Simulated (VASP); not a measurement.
# RbLuO2 (R-3m) in VASP: single point with r2SCAN

Aim: the single point of RbLuO2 with r2SCAN.

All numbers are computed with VASP 6.6.1; they aren't measurements. Logs are shortened: lines on timing, memory, paths and dates and some standing lists are left out, and cuts for length are marked.

## 1. The cell of the first run

It takes space group R-3m (No. 166, trigonal). The conventional cell has a = 3.400 Å, b = 3.400 Å, c = 19.465 Å, α = 90.00°, β = 90.00°, γ = 120.00°. Rb (site symmetry -3m) has 6 O at 2.89 Å and 6 Rb at 3.40 Å and 6 Lu at 3.79 Å within 3.8 Å. Within 3.0 Å of Lu (site symmetry -3m) lie 6 O at 2.26 Å. O (site symmetry 3m) has 3 Lu at 2.26 Å and 3 Rb at 2.89 Å and 3 O at 2.99 Å within 3.0 Å.

## 2. Single point, r2SCAN

Contents of POSCAR:

```
RbLuO2
1.0
    3.3999183658     -0.0000002873     -0.0000000884
   -1.6999589341      2.9444158193     -0.0000006445
    0.0000000027     -1.9629422662      6.4883766769
Rb Lu O
1 1 2
Direct
    0.0000000000      0.0000000000      0.0000000000
    0.5000000000      0.0000000000      0.5000000000
    0.2246019188      0.4492038375      0.6738057563
    0.7753980812      0.5507961625      0.3261942437
```

Contents of INCAR.step1:

```
SYSTEM = RbLuO2
PREC = Accurate
ENCUT = 520
ISMEAR = -1
SIGMA = 0.1
LREAL = .False.
LASPH = .True.
NELM = 80
NBANDS = 31
GGA = PE
ALGO = Normal
EDIFF = 1E-4
LWAVE = .True.
LCHARG = .False.
```

Contents of INCAR.step2:

```
SYSTEM = RbLuO2
PREC = Accurate
ENCUT = 520
EDIFF = 1E-6
ISMEAR = -1
SIGMA = 0.1
LREAL = .False.
LASPH = .True.
NELM = 80
ALGO = Normal
ISIF = 2
LWAVE = .False.
LCHARG = .False.
METAGGA = R2SCAN
LMIXTAU = .True.
NBANDS = 31
ISTART = 1
```

Contents of KPOINTS:

```
Automatic mesh
0
Gamma
  6 6 6
  0 0 0
```

Potentials or basis: VASP PAW PBE potentials, release 64 (Rb_sv, Lu, O).

Run with:

```
$ cat potpaw_PBE.64/Rb_sv/POTCAR potpaw_PBE.64/Lu/POTCAR potpaw_PBE.64/O/POTCAR > POTCAR
$ cp INCAR.step1 INCAR
$ mpirun -np 1 vasp_std > vasp.out
$ cp INCAR.step2 INCAR
$ mpirun -np 1 vasp_std > vasp.out
```

OUTCAR:

```text
SYSTEM = RbLuO2
   PREC = Accurate
   ENCUT = 520
   EDIFF = 1E-6
   ISMEAR = -1
   LREAL = .False.
   LASPH = .True.
   NELM = 80
   ISIF = 2
   METAGGA = R2SCAN
   ISTART = 1

 ion  position               nearest neighbor table
   1  0.000  0.000  0.000-   4 2.89   3 2.89   4 2.89   3 2.89   3 2.89   4 2.89   2 3.79   2 3.79
                             2 3.79   2 3.79   2 3.79   2 3.79
   2  0.500  0.000  0.500-   3 2.26   4 2.26   3 2.26   4 2.26   3 2.26   4 2.26   1 3.79   1 3.79
                             1 3.79   1 3.79   1 3.79   1 3.79
   3  0.225  0.449  0.674-   2 2.26   2 2.26   2 2.26   1 2.89   1 2.89   1 2.89
   4  0.775  0.551  0.326-   2 2.26   2 2.26   2 2.26   1 2.89   1 2.89   1 2.89

  LATTYP: Found a trigonal (rhomboedric) cell.
 ALAT       =     6.7788033045
 COS(alpha) =     0.8742230908

  Lattice vectors:

 A1 = (   0.0000000027,  -1.9629422662,   6.4883766769)
 A2 = (   1.6999594344,   0.9814732658,   6.4883759440)
 A3 = (  -1.6999589314,   0.9814735531,   6.4883760324)

Analysis of symmetry for initial positions (statically):
=====================================================================
 Subroutine PRICEL returns:
 Original cell was already a primitive cell.

 Routine SETGRP: Setting up the symmetry group for a
 trigonal (rhombohedral) supercell.

 Subroutine GETGRP returns: Found 12 space group operations
 (whereof 12 operations were pure point group operations)
 out of a pool of 12 trial point group operations.

The static configuration has the point symmetry D_3d.

Analysis of symmetry for dynamics (positions and initial velocities):
=====================================================================
 Subroutine PRICEL returns:
 Original cell was already a primitive cell.

 Routine SETGRP: Setting up the symmetry group for a
 trigonal (rhombohedral) supercell.

 Subroutine GETGRP returns: Found 12 space group operations
 (whereof 12 operations were pure point group operations)
 out of a pool of 12 trial point group operations.

The dynamic configuration has the point symmetry D_3d.

 Subroutine INISYM returns: Found 12 space group operations
 (whereof 12 operations are pure point group operations),
 and found     1 'primitive' translations

----------------------------------------------------------------------------------------

                                     Primitive cell

  volume of cell :      64.9537

  direct lattice vectors                    reciprocal lattice vectors
     3.399918366 -0.000000287 -0.000000088     0.294124725  0.169812967  0.051373875
    -1.699958934  2.944415819 -0.000000645     0.000000031  0.339625984  0.102747764
     0.000000003 -1.962942266  6.488376677     0.000000004  0.000000036  0.154121766

  length of vectors
     3.399918366  3.399918366  6.778803305     0.343489552  0.354828003  0.154121766

  position of ions in fractional coordinates (direct lattice)
     0.000000000  0.000000000  0.000000000
     0.500000000  0.000000000  0.500000000
     0.224601919  0.449203838  0.673805756
     0.775398081  0.550796162  0.326194244

  ion indices of the primitive-cell ions
   primitive index   ion index
                 1           1
                 2           2
                 3           3
                 4           4

----------------------------------------------------------------------------------------

 KPOINTS: Automatic mesh

Automatic generation of k-mesh.
 Grid dimensions read from file:
 generate k-points for:    6    6    6

 Generating k-lattice:

  Cartesian coordinates                     Fractional coordinates (reciprocal lattice)
     0.049020787  0.028302161  0.008562312     0.166666667  0.000000000  0.000000000
     0.000000005  0.056604331  0.017124627     0.000000000  0.166666667  0.000000000
     0.000000001  0.000000006  0.025686961     0.000000000  0.000000000  0.166666667

  Length of vectors
     0.057248259  0.059138001  0.025686961

  Shift w.r.t. Gamma in fractional coordinates (k-lattice)
     0.000000000  0.000000000  0.000000000

 Subroutine IBZKPT returns following result:
 ===========================================

 Found     32 irreducible k-points:

 Following reciprocal coordinates:
            Coordinates               Weight
  0.000000  0.000000  0.000000      1.000000
  0.166667  0.000000 -0.000000      6.000000
  0.333333  0.000000 -0.000000      6.000000
  0.500000  0.000000 -0.000000      3.000000
 -0.000000  0.166667  0.000000      6.000000
  0.166667  0.166667  0.000000     12.000000
[... 16 lines left out ...]
 -0.000000  0.333333  0.166667      6.000000
  0.166667  0.333333  0.166667     12.000000
 [... further k-points ...]
   k-points           NKPTS =     32   k-points in BZ     NKDIM =     32   number of bands    NBANDS=     31
   number of dos      NEDOS =    301   number of ions     NIONS =      4
   total plane-waves  NPLWV =  39200
   dimension x,y,z NGX =    28 NGY =   28 NGZ =   50
   dimension x,y,z NGXF=    56 NGYF=   56 NGZF=  100
   ions per type =               1   1   2
   NGX,Y,Z   is equivalent  to a cutoff of  13.69, 13.69, 12.26 a.u.
   NGXF,Y,Z  is equivalent  to a cutoff of  27.38, 27.38, 24.52 a.u.
 SYSTEM =  RbLuO2
   PREC   = accura    normal or accurate (medium, high low for compatibility)
   ISTART =      1    job   : 0-new  1-cont  2-samecut
   ICHARG =      0    charge: 1-file 2-atom 10-const
   ISPIN  =      1    spin polarized calculation?
   LNONCOLLINEAR =      F non collinear calculations
   LSORBIT =      F    spin-orbit coupling
   LASPH  =      T    aspherical Exc in radial PAW
   ENCUT  =  520.0 eV  38.22 Ry    6.18 a.u.   6.32  6.32 12.60*2*pi/ulx,y,z
   NELM   =     80;   NELMIN=  2; NELMDL=  0     # of ELM steps
   EDIFF  = 0.1E-05   stopping-criterion for ELM
   LREAL  =      F    real-space projection
   EDIFFG = 0.1E-04   stopping-criterion for IOM
   NSW    =      0    number of steps for IOM
   IBRION =     -1    ionic relax: 0-MD 1-quasi-New 2-CG
   NFREE  =      0    steps in history (QN), initial steepest desc. (CG)
   ISIF   =      2    stress and relaxation
   ISYM   =      2    0-nonsym 1-usesym 2-fastsym
   POTIM  = 0.5000    time-step for ionic-motion
   TEBEG  =    0.0;   TEEND  =   0.0 temperature during run
   PSTRESS=    0.0 pullay stress
   NELECT =      46.0000    total number of electrons
   NUPDOWN=      -1.0000    fix difference up-down
   EMIN   =  10.00;   EMAX   =-10.00  energy-range for DOS
   EFERMI =   0.00;   METHOD = LEGACY
   ISMEAR =    -1;   SIGMA  =   0.10  broadening in eV -4-tet -1-fermi 0-gaus
   EFERMI_NEDOS =   21; number of points for ismear=-14 and -15
   IALGO  =     38    algorithm
   IMIX   =      4    mixing-type and parameters
     AMIX     =   0.40;   BMIX     =  1.00
     AMIX_MAG =   1.60;   BMIX_MAG =  1.00
  volume/ion in A,a.u.               =      16.24       109.58
  Fermi-wavevector in a.u.,A,eV,Ry     =   1.459238  2.757561 28.971926  2.129377
  Thomas-Fermi vector in A             =   2.575829
   LORBIT       =      0    0 simple, 1 ext, 2 COOP (PROOUT), +10 PAW based schemes
   METAGGA = R2SCAN    functional components
   LHFCALC =     F    Hartree Fock is set to
   AEXX    =    0.0000 exact exchange contribution
   IVDW    =     0    specifies the selected vdW correction
   LEPSILON=     F    determine dielectric tensor
   LRPA    =     F    only Hartree local field effects (RPA)
 non-spin polarized calculation
  energy-cutoff  :      520.00
  volume of cell :       64.95
 maximum number of plane-waves:      1766
 NGX is ok and might be reduce to    28
   NGX = 13   NGY = 13   NGZ = 25

 number of electron      46.0000001 magnetization

 Free energy of the ion-electron system (eV)
  ---------------------------------------------------
  ext. energy  EPLUGINS =         0.00000000
  ---------------------------------------------------
  free energy    TOTEN  =       -75.75942539 eV

  energy without entropy =      -75.75942538  energy(sigma->0) =      -75.75942538

 E-fermi :   3.1495     XC(G=0): -11.2159

 val. band max:        1.1651960332   @ k =   0.0000   0.0000   0.0000
 cond. band min:       4.9595118604   @ k =  -0.0000   0.5000   0.0000
 fundamental gap:      3.7943158272
 Fermi energy:         3.1494635936

 k-point     1 :       0.0000    0.0000    0.0000
  band No.  band energies     occupation
      1     -53.5697      2.00000
      2     -25.9016      2.00000
      3     -23.9948      2.00000
      4     -23.4043      2.00000
      5     -23.4042      2.00000
      6     -16.1049      2.00000
[... 23 lines left out ...]
     30      10.0721      0.00000
     31      10.1907      0.00000

 k-point     2 :       0.1667    0.0000   -0.0000
  band No.  band energies     occupation
      1     -53.5623      2.00000
      2     -25.8226      2.00000
      3     -23.9397      2.00000
      4     -23.6102      2.00000
      5     -23.4368      2.00000
      6     -15.8452      2.00000
[... 23 lines left out ...]
     30      10.7080      0.00000
     31      10.8929      0.00000

 k-point     3 :       0.3333    0.0000   -0.0000
  band No.  band energies     occupation
      1     -53.5473      2.00000
      2     -25.6581      2.00000
      3     -24.0029      2.00000
      4     -23.8071      2.00000
      5     -23.5010      2.00000
      6     -15.6761      2.00000
[... 23 lines left out ...]
     30      10.8608      0.00000
     31      12.0280      0.00000

 k-point     4 :       0.5000    0.0000   -0.0000
  band No.  band energies     occupation
      1     -53.5398      2.00000
      2     -25.5723      2.00000
      3     -24.1720      2.00000
      4     -23.7509      2.00000
      5     -23.5328      2.00000
      6     -15.8057      2.00000
[... 635 lines left out ...]
     30      10.9502      0.00000
     31      12.3412      0.00000

 k-point    23 :      -0.0000    0.3333    0.1667
  band No.  band energies     occupation
      1     -53.5473      2.00000
      2     -25.6581      2.00000
      3     -24.0041      2.00000
      4     -23.8062      2.00000
      5     -23.5011      2.00000
      6     -15.6610      2.00000
[... 23 lines left out ...]
     30      11.4623      0.00000
     31      11.9170      0.00000

 k-point    24 :       0.1667    0.3333    0.1667
  band No.  band energies     occupation
      1     -53.5398      2.00000
      2     -25.5714      2.00000
      3     -24.0705      2.00000
      4     -23.7631      2.00000
      5     -23.6427      2.00000
      6     -15.5867      2.00000
[... 23 lines left out ...]
     30      11.6344      0.00000
     31      11.8831      0.00000

 [... further k-points ...]

------------------------ aborting loop because EDIFF is reached ----------------------------------------

  FORCE on cell =-STRESS in cart. coord.  units (eV):
  Direction    XX          YY          ZZ          XY          YZ          ZX
  --------------------------------------------------------------------------------------
  -------------------------------------------------------------------------------------
  Total        0.4225643      0.4225643      0.2768930     -0.0000000     -0.0000000     -0.0000000
  in kB       10.4231679     10.4231679      6.8299713     -0.0000000     -0.0000008     -0.0000001
  external PRESSURE =       9.2254357 kB  Pullay stress =       0.0000000 kB

 VOLUME and BASIS-vectors are now :
 -----------------------------------------------------------------------------
  energy-cutoff  :      520.00
  volume of cell :       64.95
      direct lattice vectors                 reciprocal lattice vectors
     3.399918366 -0.000000287 -0.000000088     0.294124725  0.169812967  0.051373875
    -1.699958934  2.944415819 -0.000000645     0.000000031  0.339625984  0.102747764
     0.000000003 -1.962942266  6.488376677     0.000000004  0.000000036  0.154121766

 POSITION                                       TOTAL-FORCE (eV/Angst)
 -----------------------------------------------------------------------------------
      0.00000      0.00000      0.00000         0.000000     -0.000000      0.000000
      1.69996     -0.98147      3.24419         0.000000      0.000000      0.000000
      0.00000      0.00000      4.37191         0.000000      0.000000      0.086612
      1.69996      0.98147      2.11647        -0.000000     -0.000000     -0.086612
 -----------------------------------------------------------------------------------
    total drift:                               -0.000000     -0.000000      0.000000

  FREE ENERGIE OF THE ION-ELECTRON SYSTEM (eV)
  ---------------------------------------------------
  free  energy   TOTEN  =       -75.7594253858 eV

  energy  without entropy=      -75.7594253836  energy(sigma->0) =      -75.75942538
```

Run time: 7.6 min. Hardware: 1 thread of Intel Xeon 8259CL, shared host; peak memory 0.26 GiB.

Results:

| Item | Value |
| --- | --- |
| Free energy | -75.7594 eV |
| Pressure | 0.9 GPa |
| Largest force | 0.087 eV/Å |
| Band gap on the k mesh | 3.79 eV (least direct gap 4.10 eV) |

Forces in eV/Å, atoms in the order of the input:
```
Rb   0.000  0.000  0.000
Lu   0.000  0.000  0.000
O    0.000  0.000  0.087
O    0.000  0.000 -0.087
```

Caveat: the PAW data sets were made with another functional, which shifts forces and pressure a little; spin-orbit coupling is left out, which moves the levels of the heavy elements.
